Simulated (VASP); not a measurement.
# CuSn (P6_3/mmc) in VASP: single point with r2SCAN

Aim: the single point of CuSn with r2SCAN.

Program: VASP 6.6.1. These are calculated values, not measurements. Logs are shortened: lines on timing, memory, paths and dates and some standing lists are left out, and cuts for length are marked.

## 1. The cell of the first run

Symmetry: P6_3/mmc, No. 194, hexagonal system. Conventional cell: a = 4.138 Å, b = 4.138 Å, c = 5.023 Å, α = 90.00°, β = 90.00°, γ = 120.00°. Within 3.3 Å of Cu (site symmetry -3m) lie 2 Cu at 2.51 Å and 6 Sn at 2.70 Å. Sn (site symmetry -6m2) has 6 Cu at 2.70 Å and 6 Sn at 3.47 Å within 3.6 Å.

## 2. Single point, r2SCAN

The input, POSCAR:

```
CuSn
1.0
    4.1375279123      0.0000000000      0.0000000000
   -2.0687639561      3.5832042809      0.0000000000
    0.0000000000      0.0000000000      5.0227390500
Cu Sn
2 2
Direct
    0.0000000000      0.0000000000      0.0000000000
    0.0000000000      0.0000000000      0.5000000000
    0.3333333333      0.6666666667      0.2500000000
    0.6666666667      0.3333333333      0.7500000000
```

The input, INCAR.step1:

```
SYSTEM = CuSn
  ALGO = Normal
  EDIFF = 1E-4
  ENCUT = 520
  GGA = PE
  ISMEAR = -1
  LASPH = .TRUE.
  LCHARG = .FALSE.
  LREAL = .FALSE.
  LWAVE = .TRUE.
  NBANDS = 33
  NELM = 100
  PREC = Accurate
  SIGMA = 0.05
```

The input, INCAR.step2:

```
SYSTEM = CuSn
  ALGO = Normal
  EDIFF = 1E-6
  ENCUT = 520
  ISIF = 2
  ISMEAR = -1
  ISTART = 1
  LASPH = .TRUE.
  LCHARG = .FALSE.
  LMIXTAU = .TRUE.
  LREAL = .FALSE.
  LWAVE = .FALSE.
  METAGGA = R2SCAN
  NBANDS = 33
  NELM = 100
  PREC = Accurate
  SIGMA = 0.05
```

The input, KPOINTS:

```
k-points
0
G
  9 9 7
  0 0 0
```

Potentials or basis: VASP PAW PBE potentials, release 64 (Cu, Sn_d).

The run is started by

```
$ cat potpaw_PBE.64/Cu/POTCAR potpaw_PBE.64/Sn_d/POTCAR > POTCAR
$ cp INCAR.step1 INCAR
$ mpirun -np 1 vasp_std > vasp.out
$ cp INCAR.step2 INCAR
$ mpirun -np 1 vasp_std > vasp.out
```

OUTCAR:

```text
SYSTEM = CuSn
   EDIFF = 1E-6
   ENCUT = 520
   ISIF = 2
   ISMEAR = -1
   ISTART = 1
   LASPH = .TRUE.
   LREAL = .FALSE.
   METAGGA = R2SCAN
   NELM = 100
   PREC = Accurate

 ion  position               nearest neighbor table
   1  0.000  0.000  0.000-   2 2.51   2 2.51   4 2.70   3 2.70   3 2.70   4 2.70   4 2.70   3 2.70

   2  0.000  0.000  0.500-   1 2.51   1 2.51   4 2.70   3 2.70   3 2.70   4 2.70   4 2.70   3 2.70

   3  0.333  0.667  0.250-   1 2.70   2 2.70   1 2.70   2 2.70   1 2.70   2 2.70   4 3.47   4 3.47
                             4 3.47   4 3.47   4 3.47   4 3.47
   4  0.667  0.333  0.750-   1 2.70   2 2.70   1 2.70   2 2.70   1 2.70   2 2.70   3 3.47   3 3.47
                             3 3.47   3 3.47   3 3.47   3 3.47

  LATTYP: Found a hexagonal cell.
 ALAT       =     4.1375279123
 C/A-ratio  =     1.2139468679

  Lattice vectors:

 A1 = (   4.1375279123,   0.0000000000,   0.0000000000)
 A2 = (  -2.0687639561,   3.5832042809,   0.0000000000)
 A3 = (   0.0000000000,   0.0000000000,   5.0227390500)

Analysis of symmetry for initial positions (statically):
=====================================================================
 Subroutine PRICEL returns:
 Original cell was already a primitive cell.

 Routine SETGRP: Setting up the symmetry group for a
 hexagonal supercell.

 Subroutine GETGRP returns: Found 24 space group operations
 (whereof 12 operations were pure point group operations)
 out of a pool of 24 trial point group operations.

The static configuration has the point symmetry D_3d.
 The point group associated with its full space group is D_6h.

Analysis of symmetry for dynamics (positions and initial velocities):
=====================================================================
 Subroutine PRICEL returns:
 Original cell was already a primitive cell.

 Routine SETGRP: Setting up the symmetry group for a
 hexagonal supercell.

 Subroutine GETGRP returns: Found 24 space group operations
 (whereof 12 operations were pure point group operations)
 out of a pool of 24 trial point group operations.

The dynamic configuration has the point symmetry D_3d.
 The point group associated with its full space group is D_6h.

 Subroutine INISYM returns: Found 24 space group operations
 (whereof 12 operations are pure point group operations),
 and found     1 'primitive' translations

----------------------------------------------------------------------------------------

                                     Primitive cell

  volume of cell :      74.4652

  direct lattice vectors                    reciprocal lattice vectors
     4.137527912  0.000000000  0.000000000     0.241690212  0.139539909  0.000000000
    -2.068763956  3.583204281  0.000000000     0.000000000  0.279079818  0.000000000
     0.000000000  0.000000000  5.022739050     0.000000000  0.000000000  0.199094556

  length of vectors
     4.137527912  4.137527912  5.022739050     0.279079818  0.279079818  0.199094556

  position of ions in fractional coordinates (direct lattice)
     0.000000000  0.000000000  0.000000000
     0.000000000  0.000000000  0.500000000
     0.333333333  0.666666667  0.250000000
     0.666666667  0.333333333  0.750000000

  ion indices of the primitive-cell ions
   primitive index   ion index
                 1           1
                 2           2
                 3           3
                 4           4

----------------------------------------------------------------------------------------

 KPOINTS: k-points

Automatic generation of k-mesh.
 Grid dimensions read from file:
 generate k-points for:    9    9    7

 Generating k-lattice:

  Cartesian coordinates                     Fractional coordinates (reciprocal lattice)
     0.026854468  0.015504434  0.000000000     0.111111111  0.000000000  0.000000000
     0.000000000  0.031008869  0.000000000     0.000000000  0.111111111  0.000000000
     0.000000000  0.000000000  0.028442079     0.000000000  0.000000000  0.142857143

  Length of vectors
     0.031008869  0.031008869  0.028442079

  Shift w.r.t. Gamma in fractional coordinates (k-lattice)
     0.000000000  0.000000000  0.000000000

 Subroutine IBZKPT returns following result:
 ===========================================

 Found     48 irreducible k-points:

 Following reciprocal coordinates:
            Coordinates               Weight
  0.000000  0.000000  0.000000      1.000000
  0.111111  0.000000  0.000000      6.000000
  0.222222 -0.000000  0.000000      6.000000
  0.333333  0.000000  0.000000      6.000000
  0.444444 -0.000000  0.000000      6.000000
  0.111111  0.111111  0.000000      6.000000
[... 16 lines left out ...]
  0.333333  0.222222  0.142857     24.000000
  0.333333  0.333333  0.142857      4.000000
 [... further k-points ...]
   k-points           NKPTS =     48   k-points in BZ     NKDIM =     48   number of bands    NBANDS=     33
   number of dos      NEDOS =    301   number of ions     NIONS =      4
   total plane-waves  NPLWV =  40960
   dimension x,y,z NGX =    32 NGY =   32 NGZ =   40
   dimension x,y,z NGXF=    64 NGYF=   64 NGZF=   80
   ions per type =               2   2
   NGX,Y,Z   is equivalent  to a cutoff of  12.86, 12.86, 13.24 a.u.
   NGXF,Y,Z  is equivalent  to a cutoff of  25.72, 25.72, 26.48 a.u.
 SYSTEM =  CuSn
   PREC   = accura    normal or accurate (medium, high low for compatibility)
   ISTART =      1    job   : 0-new  1-cont  2-samecut
   ICHARG =      0    charge: 1-file 2-atom 10-const
   ISPIN  =      1    spin polarized calculation?
   LNONCOLLINEAR =      F non collinear calculations
   LSORBIT =      F    spin-orbit coupling
   LASPH  =      T    aspherical Exc in radial PAW
   ENCUT  =  520.0 eV  38.22 Ry    6.18 a.u.   7.69  7.69  9.34*2*pi/ulx,y,z
   NELM   =    100;   NELMIN=  2; NELMDL=  0     # of ELM steps
   EDIFF  = 0.1E-05   stopping-criterion for ELM
   LREAL  =      F    real-space projection
   EDIFFG = 0.1E-04   stopping-criterion for IOM
   NSW    =      0    number of steps for IOM
   IBRION =     -1    ionic relax: 0-MD 1-quasi-New 2-CG
   NFREE  =      0    steps in history (QN), initial steepest desc. (CG)
   ISIF   =      2    stress and relaxation
   ISYM   =      2    0-nonsym 1-usesym 2-fastsym
   POTIM  = 0.5000    time-step for ionic-motion
   TEBEG  =    0.0;   TEEND  =   0.0 temperature during run
   PSTRESS=    0.0 pullay stress
   NELECT =      50.0000    total number of electrons
   NUPDOWN=      -1.0000    fix difference up-down
   EMIN   =  10.00;   EMAX   =-10.00  energy-range for DOS
   EFERMI =   0.00;   METHOD = LEGACY
   ISMEAR =    -1;   SIGMA  =   0.05  broadening in eV -4-tet -1-fermi 0-gaus
   EFERMI_NEDOS =   21; number of points for ismear=-14 and -15
   IALGO  =     38    algorithm
   IMIX   =      4    mixing-type and parameters
     AMIX     =   0.40;   BMIX     =  1.00
     AMIX_MAG =   1.60;   BMIX_MAG =  1.00
  volume/ion in A,a.u.               =      18.62       125.63
  Fermi-wavevector in a.u.,A,eV,Ry     =   1.433553  2.709023 27.960987  2.055075
  Thomas-Fermi vector in A             =   2.553059
   LORBIT       =      0    0 simple, 1 ext, 2 COOP (PROOUT), +10 PAW based schemes
   METAGGA = R2SCAN    functional components
   LHFCALC =     F    Hartree Fock is set to
   AEXX    =    0.0000 exact exchange contribution
   IVDW    =     0    specifies the selected vdW correction
   LEPSILON=     F    determine dielectric tensor
   LRPA    =     F    only Hartree local field effects (RPA)
 non-spin polarized calculation
  energy-cutoff  :      520.00
  volume of cell :       74.47
 maximum number of plane-waves:      2028
 NGX is ok and might be reduce to    32
   NGX = 15   NGY = 15   NGZ = 19

 number of electron      49.9999979 magnetization

 Free energy of the ion-electron system (eV)
  ---------------------------------------------------
  ext. energy  EPLUGINS =         0.00000000
  ---------------------------------------------------
  free energy    TOTEN  =       -71.12012818 eV

  energy without entropy =      -71.11523393  energy(sigma->0) =      -71.11768105

 E-fermi :   8.3476     XC(G=0): -12.2187

 val. band max:        8.3424535766   @ k =   0.2222  -0.0000   0.2857
 cond. band min:       8.4679195341   @ k =   0.3333   0.0000   0.4286
 fundamental gap:      0.1254659575
 Fermi energy:         8.3475624012

 k-point     1 :       0.0000    0.0000    0.0000
  band No.  band energies     occupation
      1     -13.8055      2.00000
      2     -13.8055      2.00000
      3     -13.7682      2.00000
      4     -13.7263      2.00000
      5     -13.7263      2.00000
      6     -13.7196      2.00000
[... 25 lines left out ...]
     32      16.1411      0.00000
     33      16.3179      0.00000

 k-point     2 :       0.1111    0.0000    0.0000
  band No.  band energies     occupation
      1     -13.8079      2.00000
      2     -13.8039      2.00000
      3     -13.7679      2.00000
      4     -13.7347      2.00000
      5     -13.7252      2.00000
      6     -13.7157      2.00000
[... 25 lines left out ...]
     32      15.5559      0.00000
     33      15.9085      0.00000

 k-point     3 :       0.2222   -0.0000    0.0000
  band No.  band energies     occupation
      1     -13.8138      2.00000
      2     -13.8011      2.00000
      3     -13.7701      2.00000
      4     -13.7415      2.00000
      5     -13.7206      2.00000
      6     -13.7085      2.00000
[... 25 lines left out ...]
     32      15.2329      0.00000
     33      16.0926      0.00000

 k-point     4 :       0.3333    0.0000    0.0000
  band No.  band energies     occupation
      1     -13.8200      2.00000
      2     -13.8003      2.00000
      3     -13.7776      2.00000
      4     -13.7386      2.00000
      5     -13.7142      2.00000
      6     -13.7080      2.00000
[... 673 lines left out ...]
     32      17.1500      0.00000
     33      17.3344      0.00000

 k-point    23 :       0.3333    0.2222    0.1429
  band No.  band energies     occupation
      1     -13.8341      2.00000
      2     -13.7756      2.00000
      3     -13.7645      2.00000
      4     -13.7452      2.00000
      5     -13.7316      2.00000
      6     -13.7215      2.00000
[... 25 lines left out ...]
     32      17.1532      0.00000
     33      18.7601      0.00000

 k-point    24 :       0.3333    0.3333    0.1429
  band No.  band energies     occupation
      1     -13.8382      2.00000
      2     -13.7632      2.00000
      3     -13.7632      2.00000
      4     -13.7381      2.00000
      5     -13.7381      2.00000
      6     -13.7367      2.00000
[... 25 lines left out ...]
     32      16.3938      0.00000
     33      18.9823      0.00000

 [... further k-points ...]
[... 5 lines left out ...]
  --------------------------------------------------------------------------------------
  -------------------------------------------------------------------------------------
  Total        0.1472523      0.1472523     -0.1216660      0.0000000      0.0000000      0.0000000
  in kB        3.1682506      3.1682506     -2.6177412      0.0000000      0.0000000      0.0000000
  external PRESSURE =       1.2395867 kB  Pullay stress =       0.0000000 kB

 VOLUME and BASIS-vectors are now :
 -----------------------------------------------------------------------------
  energy-cutoff  :      520.00
  volume of cell :       74.47
      direct lattice vectors                 reciprocal lattice vectors
     4.137527912  0.000000000  0.000000000     0.241690212  0.139539909  0.000000000
    -2.068763956  3.583204281  0.000000000     0.000000000  0.279079818  0.000000000
     0.000000000  0.000000000  5.022739050     0.000000000  0.000000000  0.199094556

 POSITION                                       TOTAL-FORCE (eV/Angst)
 -----------------------------------------------------------------------------------
      0.00000      0.00000      0.00000         0.000000     -0.000000      0.000000
      0.00000      0.00000      2.51137         0.000000     -0.000000      0.000000
     -0.00000      2.38880      1.25568        -0.000000      0.000000      0.000000
      2.06876      1.19440      3.76705         0.000000     -0.000000     -0.000000
 -----------------------------------------------------------------------------------
    total drift:                                0.000000     -0.000000      0.000000

  FREE ENERGIE OF THE ION-ELECTRON SYSTEM (eV)
  ---------------------------------------------------
  free  energy   TOTEN  =       -71.1201281769 eV

  energy  without entropy=      -71.1152339295  energy(sigma->0) =      -71.11768105
```

It took 5.8 min on 1 thread of Intel Xeon Platinum 8259CL at 2.50GHz (Skylake/Cascade Lake), shared host; peak memory 0.27 GiB.

Results:

```yaml
Free_energy: -71.1201 eV
Pressure: 0.1 GPa
Band_gap_on_the_k_mesh: zero (bands 25 and 26 overlap by 4.60 eV)
```

Stress tensor (GPa, compression positive):
```
 0.32  0.00  0.00
 0.00  0.32  0.00
 0.00  0.00 -0.26
```

Levels at points of the mesh, in eV from the Fermi level:
```
           k point  band 22  band 23  band 24  band 25  band 26  band 27  band 28  band 29
(0.00, 0.00, 0.00)    -2.95    -1.43     1.15     1.15     2.36     2.36     3.87     4.36
```

Caveat: the PAW data sets were made with another functional, which shifts forces and pressure a little; spin-orbit coupling is left out, which moves the levels of the heavy elements.

The gap in the log of VASP goes by the Fermi energy; the results here count the filled bands.